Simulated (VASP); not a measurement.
# Quasiparticle energies of Al2O3 in VASP, part 3 of 6

How does the gap of Al2O3 change from the starting functional to GW? The cell has space group R-3, a computed entry that need not be the common form of this compound. The start is a computed cell from the Materials Project.

VASP 6.6.1, plane waves and PAW; the level of theory is named at each step.

So far, gap on the k-mesh (eV): step 4 (empty bands) 5.99.

## (5) evGW0

This step: evGW0 on LDA; plane waves and PAW (Al_GW, O_GW) (VASP 6.6.1).

The lowest NBANDSGW levels in G are updated for four passes while W stays fixed, so the result depends less on the starting levels.

The input, INCAR:

```
SYSTEM = Al2O3
PREC = Accurate
ENCUT = 440
ISMEAR = 0
SIGMA = 0.01
LREAL = .FALSE.
GGA = CA
NBANDS = 372
ALGO = EVGW0
NELMGW = 4
ENCUTGW = 150
NOMEGA = 48
PRECFOCK = Fast
NBANDSGW = 32
LWAVE = .FALSE.
LCHARG = .FALSE.
```

The input, POSCAR:

```
Al2O3
1.0
    2.3988000139      1.3849478338      4.4627087000
   -2.3988000139      1.3849478338      4.4627087000
    0.0000000000     -2.7698956675      4.4627087000
Al O
4 6
Direct
    0.0000000000      0.0000000000      0.0000000000
    0.5000000000      0.5000000000      0.5000000000
    0.6934120127      0.6934120127      0.6934120127
    0.3065879873      0.3065879873      0.3065879873
    0.3952446328      0.1088867722      0.7198465751
    0.8911132278      0.2801534249      0.6047553672
    0.2801534249      0.6047553672      0.8911132278
    0.7198465751      0.3952446328      0.1088867722
    0.1088867722      0.7198465751      0.3952446328
    0.6047553672      0.8911132278      0.2801534249
```

The input, KPOINTS:

```
Automatic mesh
0
Gamma
4 4 4
0 0 0
```

The projector-augmented-wave data sets are Al_GW and O_GW (LDA family, release 64).

Command:

```bash
mpirun -np 4 vasp_std
```

Log:

```text
[banner, memory and clock lines left out]
running    4 mpi-ranks, on    1 nodes
 distrk:  each k-point on    4 cores,    1 groups
 distr:  one band on    1 cores,    4 groups

 POSCAR found type information on POSCAR AlO
 POSCAR found :  2 types and      10 ions
|                                                                             |
|           W    W    AA    RRRRR   N    N  II  N    N   GGGG   !!!           |
|           W    W   A  A   R    R  NN   N  II  NN   N  G    G  !!!           |
|           W    W  A    A  R    R  N N  N  II  N N  N  G       !!!           |
|           W WW W  AAAAAA  RRRRR   N  N N  II  N  N N  G  GGG   !            |
|           WW  WW  A    A  R   R   N   NN  II  N   NN  G    G                |
|           W    W  A    A  R    R  N    N  II  N    N   GGGG   !!!           |
|                                                                             |
|     The default for ENCUTGWSOFT is different in this version of VASP.       |
|     please manually set ENCUTGWSOFT =150 in the INCAR file.                 |
|                                                                             |

 LDA part: xc-table for (Slater(with rela. corr.)+CA(PZ))
 , standard interpolation
 found WAVECAR, reading the header
 POSCAR, INCAR and KPOINTS ok, starting setup
 FFT: planning ... GRIDC
 FFT: planning ... GRID_SOFT
 FFT: planning ... GRID
 reading WAVECAR
 the WAVECAR file was read successfully
 initial charge from wavefunction
 available memory per node:     60.28 GB, setting MAXMEM to     61723

 The Fermi energy was updated, please check that it is located mid-gap
 values below the HOMO (VB) or above the LUMO (CB) will cause erroneous energies
 E-fermi :   7.3010

 calculate exact exchange contribution
 the WAVEDER file was read successfully
energies w=
    0.000    0.000    0.850    0.000    1.697    0.000    2.537    0.000
    3.367    0.000    4.186    0.000    4.991    0.000    5.781    0.000
    6.557    0.000    7.319    0.000    8.067    0.000    8.803    0.000
    9.528    0.000   10.245    0.000   10.955    0.000   11.662    0.000
   12.367    0.000   13.073    0.000   13.784    0.000   14.503    0.000
   15.234    0.000   15.980    0.000   16.745    0.000   17.536    0.000
   18.357    0.000   19.214    0.000   20.115    0.000   21.068    0.000
   22.084    0.000   23.174    0.000   24.353    0.000   25.639    0.000
   27.054    0.000   28.625    0.000   30.389    0.000   32.391    0.000
   34.692    0.000   37.373    0.000   40.547    0.000   44.374    0.000
   49.085    0.000   55.037    0.000   62.794    0.000   73.324    0.000
   88.414    0.000  111.792    0.000  152.724    0.000  242.414    0.000
 responsefunction array rank=     380
 LDA part: xc-table for (Slater(with rela. corr.)+CA(PZ))
 , standard interpolation

 min. memory requirement per mpi rank    510.2 MB, per node   2040.9 MB

 allocating  12 responsefunctions rank=   380
 shmem allocating  48 responsefunctions rank=   380
 response function shared by NCSHMEM nodes    1
 Doing           12  frequencies on each core in blocks of           48
NQ=   1    0.0000    0.0000    0.0000,
|.........|.........|.........|.........|.........|.........|.........|.........
 performed       1402000 updates of chi_q(r,r)
 total number of BLAS operations       1577.66 Gflops
NQ=   2    0.2500    0.0000    0.0000,
|.........|.........|.........|.........|.........|.........|.........|.........
 performed       3994000 updates of chi_q(r,r)
 total number of BLAS operations       4463.50 Gflops
NQ=   3    0.5000    0.0000    0.0000,
|.........|.........|.........|.........|.........|.........|.........|.........
 performed       5920000 updates of chi_q(r,r)
 total number of BLAS operations       6573.01 Gflops
NQ=   4    0.2500    0.2500    0.0000,
|.........|.........|.........|.........|.........|.........|.........|.........
 performed       8512000 updates of chi_q(r,r)
 total number of BLAS operations       9261.19 Gflops
NQ=   5    0.5000    0.2500   -0.0000,
|.........|.........|.........|.........|.........|.........|.........|.........
 performed      11104000 updates of chi_q(r,r)
 total number of BLAS operations      12131.57 Gflops
NQ=   6    0.5000    0.0000   -0.2500,
|.........|.........|.........|.........|.........|.........|.........|.........
 performed      13696000 updates of chi_q(r,r)
 total number of BLAS operations      15001.95 Gflops
NQ=   7   -0.2500    0.2500    0.0000,
|.........|.........|.........|.........|.........|.........|.........|.........
 performed      16288000 updates of chi_q(r,r)
 total number of BLAS operations      17887.79 Gflops
NQ=   8    0.5000    0.5000    0.0000,
|.........|.........|.........|.........|.........|.........|.........|.........
 performed      18214000 updates of chi_q(r,r)
 total number of BLAS operations      20020.17 Gflops
NQ=   9    0.2500    0.2500    0.2500,
|.........|.........|.........|.........|.........|.........|.........|.........
 performed      19854000 updates of chi_q(r,r)
 total number of BLAS operations      21836.26 Gflops
NQ=  10    0.5000    0.2500    0.2500,
|.........|.........|.........|.........|.........|.........|.........|.........
 performed      22446000 updates of chi_q(r,r)
 total number of BLAS operations      24660.53 Gflops
NQ=  11   -0.2500    0.2500    0.2500,
|.........|.........|.........|.........|.........|.........|.........|.........
 performed      25038000 updates of chi_q(r,r)
 total number of BLAS operations      27546.37 Gflops
NQ=  12    0.5000    0.5000    0.2500,
|.........|.........|.........|.........|.........|.........|.........|.........
 performed      27630000 updates of chi_q(r,r)
 total number of BLAS operations      30355.35 Gflops
NQ=  13   -0.2500    0.5000    0.2500,
|.........|.........|.........|.........|.........|.........|.........|.........
 performed      30222000 updates of chi_q(r,r)
 total number of BLAS operations      33225.73 Gflops
NQ=  14    0.5000    0.5000    0.5000,
|.........|.........|.........|.........|.........|.........|.........|.........
 performed      31624000 updates of chi_q(r,r)
 total number of BLAS operations      34845.75 Gflops
 resolving degeneracies of screened two electron integrals

 calculate QP shifts <psi_nk| G(iteration)W_0 |psi_nk>: iteration 1
 allocating  12 responsefunctions rank=   380
 shmem allocating  48 responsefunctions rank=   380
 response function shared by NCSHMEM nodes    1
 Doing           12  frequencies on each core in blocks of           48
NQ=   1    0.0000    0.0000    0.0000,
|.........|.........|.........|.........|.........|.........|.........|.........
[...]
total number of BLAS operations      21836.26 Gflops
NQ=  10    0.5000    0.2500    0.2500,
|.........|.........|.........|.........|.........|.........|.........|.........
 performed      22446000 updates of chi_q(r,r)
 total number of BLAS operations      24660.53 Gflops
NQ=  11   -0.2500    0.2500    0.2500,
|.........|.........|.........|.........|.........|.........|.........|.........
 performed      25038000 updates of chi_q(r,r)
 total number of BLAS operations      27546.37 Gflops
NQ=  12    0.5000    0.5000    0.2500,
|.........|.........|.........|.........|.........|.........|.........|.........
 performed      27630000 updates of chi_q(r,r)
 total number of BLAS operations      30355.35 Gflops
NQ=  13   -0.2500    0.5000    0.2500,
|.........|.........|.........|.........|.........|.........|.........|.........
 performed      30222000 updates of chi_q(r,r)
 total number of BLAS operations      33225.73 Gflops
NQ=  14    0.5000    0.5000    0.5000,
|.........|.........|.........|.........|.........|.........|.........|.........
 performed      31624000 updates of chi_q(r,r)
 total number of BLAS operations      34845.75 Gflops
 resolving degeneracies of screened two electron integrals

 calculate QP shifts <psi_nk| G(iteration)W_0 |psi_nk>: iteration 2
 allocating  12 responsefunctions rank=   380
 shmem allocating  48 responsefunctions rank=   380
 response function shared by NCSHMEM nodes    1
 Doing           12  frequencies on each core in blocks of           48
NQ=   1    0.0000    0.0000    0.0000,
|.........|.........|.........|.........|.........|.........|.........|.........
 performed       1402000 updates of chi_q(r,r)
 total number of BLAS operations       1577.66 Gflops
NQ=   2    0.2500    0.0000    0.0000,
|.........|.........|.........|.........|.........|.........|.........|.........
 performed       3994000 updates of chi_q(r,r)
 total number of BLAS operations       4463.50 Gflops
NQ=   3    0.5000    0.0000    0.0000,
|.........|.........|.........|.........|.........|.........|.........|.........
 performed       5920000 updates of chi_q(r,r)
 total number of BLAS operations       6573.01 Gflops
NQ=   4    0.2500    0.2500    0.0000,
|.........|.........|.........|.........|.........|.........|.........|.........
 performed       8512000 updates of chi_q(r,r)
 total number of BLAS operations       9261.19 Gflops
NQ=   5    0.5000    0.2500   -0.0000,
|.........|.........|.........|.........|.........|.........|.........|.........
 performed      11104000 updates of chi_q(r,r)
 total number of BLAS operations      12131.57 Gflops
NQ=   6    0.5000    0.0000   -0.2500,
|.........|.........|.........|.........|.........|.........|.........|.........
 performed      13696000 updates of chi_q(r,r)
 total number of BLAS operations      15001.95 Gflops
NQ=   7   -0.2500    0.2500    0.0000,
|.........|.........|.........|.........|.........|.........|.........|.........
 performed      16288000 updates of chi_q(r,r)
 total number of BLAS operations      17887.79 Gflops
NQ=   8    0.5000    0.5000    0.0000,
|.........|.........|.........|.........|.........|.........|.........|.........
 performed      18214000 updates of chi_q(r,r)
 total number of BLAS operations      20020.17 Gflops
NQ=   9    0.2500    0.2500    0.2500,
|.........|.........|.........|.........|.........|.........|.........|.........
 performed      19854000 updates of chi_q(r,r)
 total number of BLAS operations      21836.26 Gflops
NQ=  10    0.5000    0.2500    0.2500,
|.........|.........|.........|.........|.........|.........|.........|.........
 performed      22446000 updates of chi_q(r,r)
 total number of BLAS operations      24660.53 Gflops
NQ=  11   -0.2500    0.2500    0.2500,
|.........|.........|.........|.........|.........|.........|.........|.........
 performed      25038000 updates of chi_q(r,r)
 total number of BLAS operations      27546.37 Gflops
NQ=  12    0.5000    0.5000    0.2500,
|.........|.........|.........|.........|.........|.........|.........|.........
 performed      27630000 updates of chi_q(r,r)
 total number of BLAS operations      30355.35 Gflops
NQ=  13   -0.2500    0.5000    0.2500,
|.........|.........|.........|.........|.........|.........|.........|.........
 performed      30222000 updates of chi_q(r,r)
 total number of BLAS operations      33225.73 Gflops
NQ=  14    0.5000    0.5000    0.5000,
|.........|.........|.........|.........|.........|.........|.........|.........
 performed      31624000 updates of chi_q(r,r)
 total number of BLAS operations      34845.75 Gflops
 resolving degeneracies of screened two electron integrals

 calculate QP shifts <psi_nk| G(iteration)W_0 |psi_nk>: iteration 3
 allocating  12 responsefunctions rank=   380
 shmem allocating  48 responsefunctions rank=   380
 response function shared by NCSHMEM nodes    1
 Doing           12  frequencies on each core in blocks of           48
NQ=   1    0.0000    0.0000    0.0000,
|.........|.........|.........|.........|.........|.........|.........|.........
 performed       1402000 updates of chi_q(r,r)
 total number of BLAS operations       1577.66 Gflops
NQ=   2    0.2500    0.0000    0.0000,
|.........|.........|.........|.........|.........|.........|.........|.........
 performed       3994000 updates of chi_q(r,r)
 total number of BLAS operations       4463.50 Gflops
NQ=   3    0.5000    0.0000    0.0000,
|.........|.........|.........|.........|.........|.........|.........|.........
 performed       5920000 updates of chi_q(r,r)
 total number of BLAS operations       6573.01 Gflops
NQ=   4    0.2500    0.2500    0.0000,
|.........|.........|.........|.........|.........|.........|.........|.........
 performed       8512000 updates of chi_q(r,r)
 total number of BLAS operations       9261.19 Gflops
NQ=   5    0.5000    0.2500   -0.0000,
|.........|.........|.........|.........|.........|.........|.........|.........
 performed      11104000 updates of chi_q(r,r)
 total number of BLAS operations      12131.57 Gflops
NQ=   6    0.5000    0.0000   -0.2500,
|.........|.........|.........|.........|.........|.........|.........|.........
 performed      13696000 updates of chi_q(r,r)
 total number of BLAS operations      15001.95 Gflops
NQ=   7   -0.2500    0.2500    0.0000,
|.........|.........|.........|.........|.........|.........|.........|.........
 performed      16288000 updates of chi_q(r,r)
 total number of BLAS operations      17887.79 Gflops
NQ=   8    0.5000    0.5000    0.0000,
|.........|.........|.........|.........|.........|.........|.........|.........
 performed      18214000 updates of chi_q(r,r)
 total number of BLAS operations      20020.17 Gflops
NQ=   9    0.2500    0.2500    0.2500,
|.........|.........|.........|.........|.........|.........|.........|.........
 performed      19854000 updates of chi_q(r,r)
 total number of BLAS operations      21836.26 Gflops
NQ=  10    0.5000    0.2500    0.2500,
|.........|.........|.........|.........|.........|.........|.........|.........
 performed      22446000 updates of chi_q(r,r)
 total number of BLAS operations      24660.53 Gflops
NQ=  11   -0.2500    0.2500    0.2500,
|.........|.........|.........|.........|.........|.........|.........|.........
 performed      25038000 updates of chi_q(r,r)
 total number of BLAS operations      27546.37 Gflops
NQ=  12    0.5000    0.5000    0.2500,
|.........|.........|.........|.........|.........|.........|.........|.........
 performed      27630000 updates of chi_q(r,r)
 total number of BLAS operations      30355.35 Gflops
NQ=  13   -0.2500    0.5000    0.2500,
|.........|.........|.........|.........|.........|.........|.........|.........
 performed      30222000 updates of chi_q(r,r)
 total number of BLAS operations      33225.73 Gflops
NQ=  14    0.5000    0.5000    0.5000,
|.........|.........|.........|.........|.........|.........|.........|.........
 performed      31624000 updates of chi_q(r,r)
 total number of BLAS operations      34845.75 Gflops
 resolving degeneracies of screened two electron integrals

 calculate QP shifts <psi_nk| G(iteration)W_0 |psi_nk>: iteration 4
 entering main loop
```

Elapsed: 39 min, on 4 MPI ranks of Intel Xeon 6975P-C (Granite Rapids), shared host; peak memory 2.1 GiB; 2.4 h of CPU time.

(Part 3 of 6 ends here.)

[Lines on the potential files, build, host, timing and source positions are cut from VASP's logs without a mark.]

[Logs are printed without paths, hosts, clocks, repeated set-up lines and the standing remarks that a program may print on its own settings, such as how far it seeks lower states.]

[Hosts, paths, dates, database ids (printed as entryN), source tags and the programs' standing remarks are cut or masked in the printed files.]

[Pressures printed for these runs are not shown converged in the cutoff: they can be off by several GPa and have the wrong sign.]

[In band tables of VASP the shares of atoms and orbitals are scaled to a sum of 1 inside the atoms' spheres.]
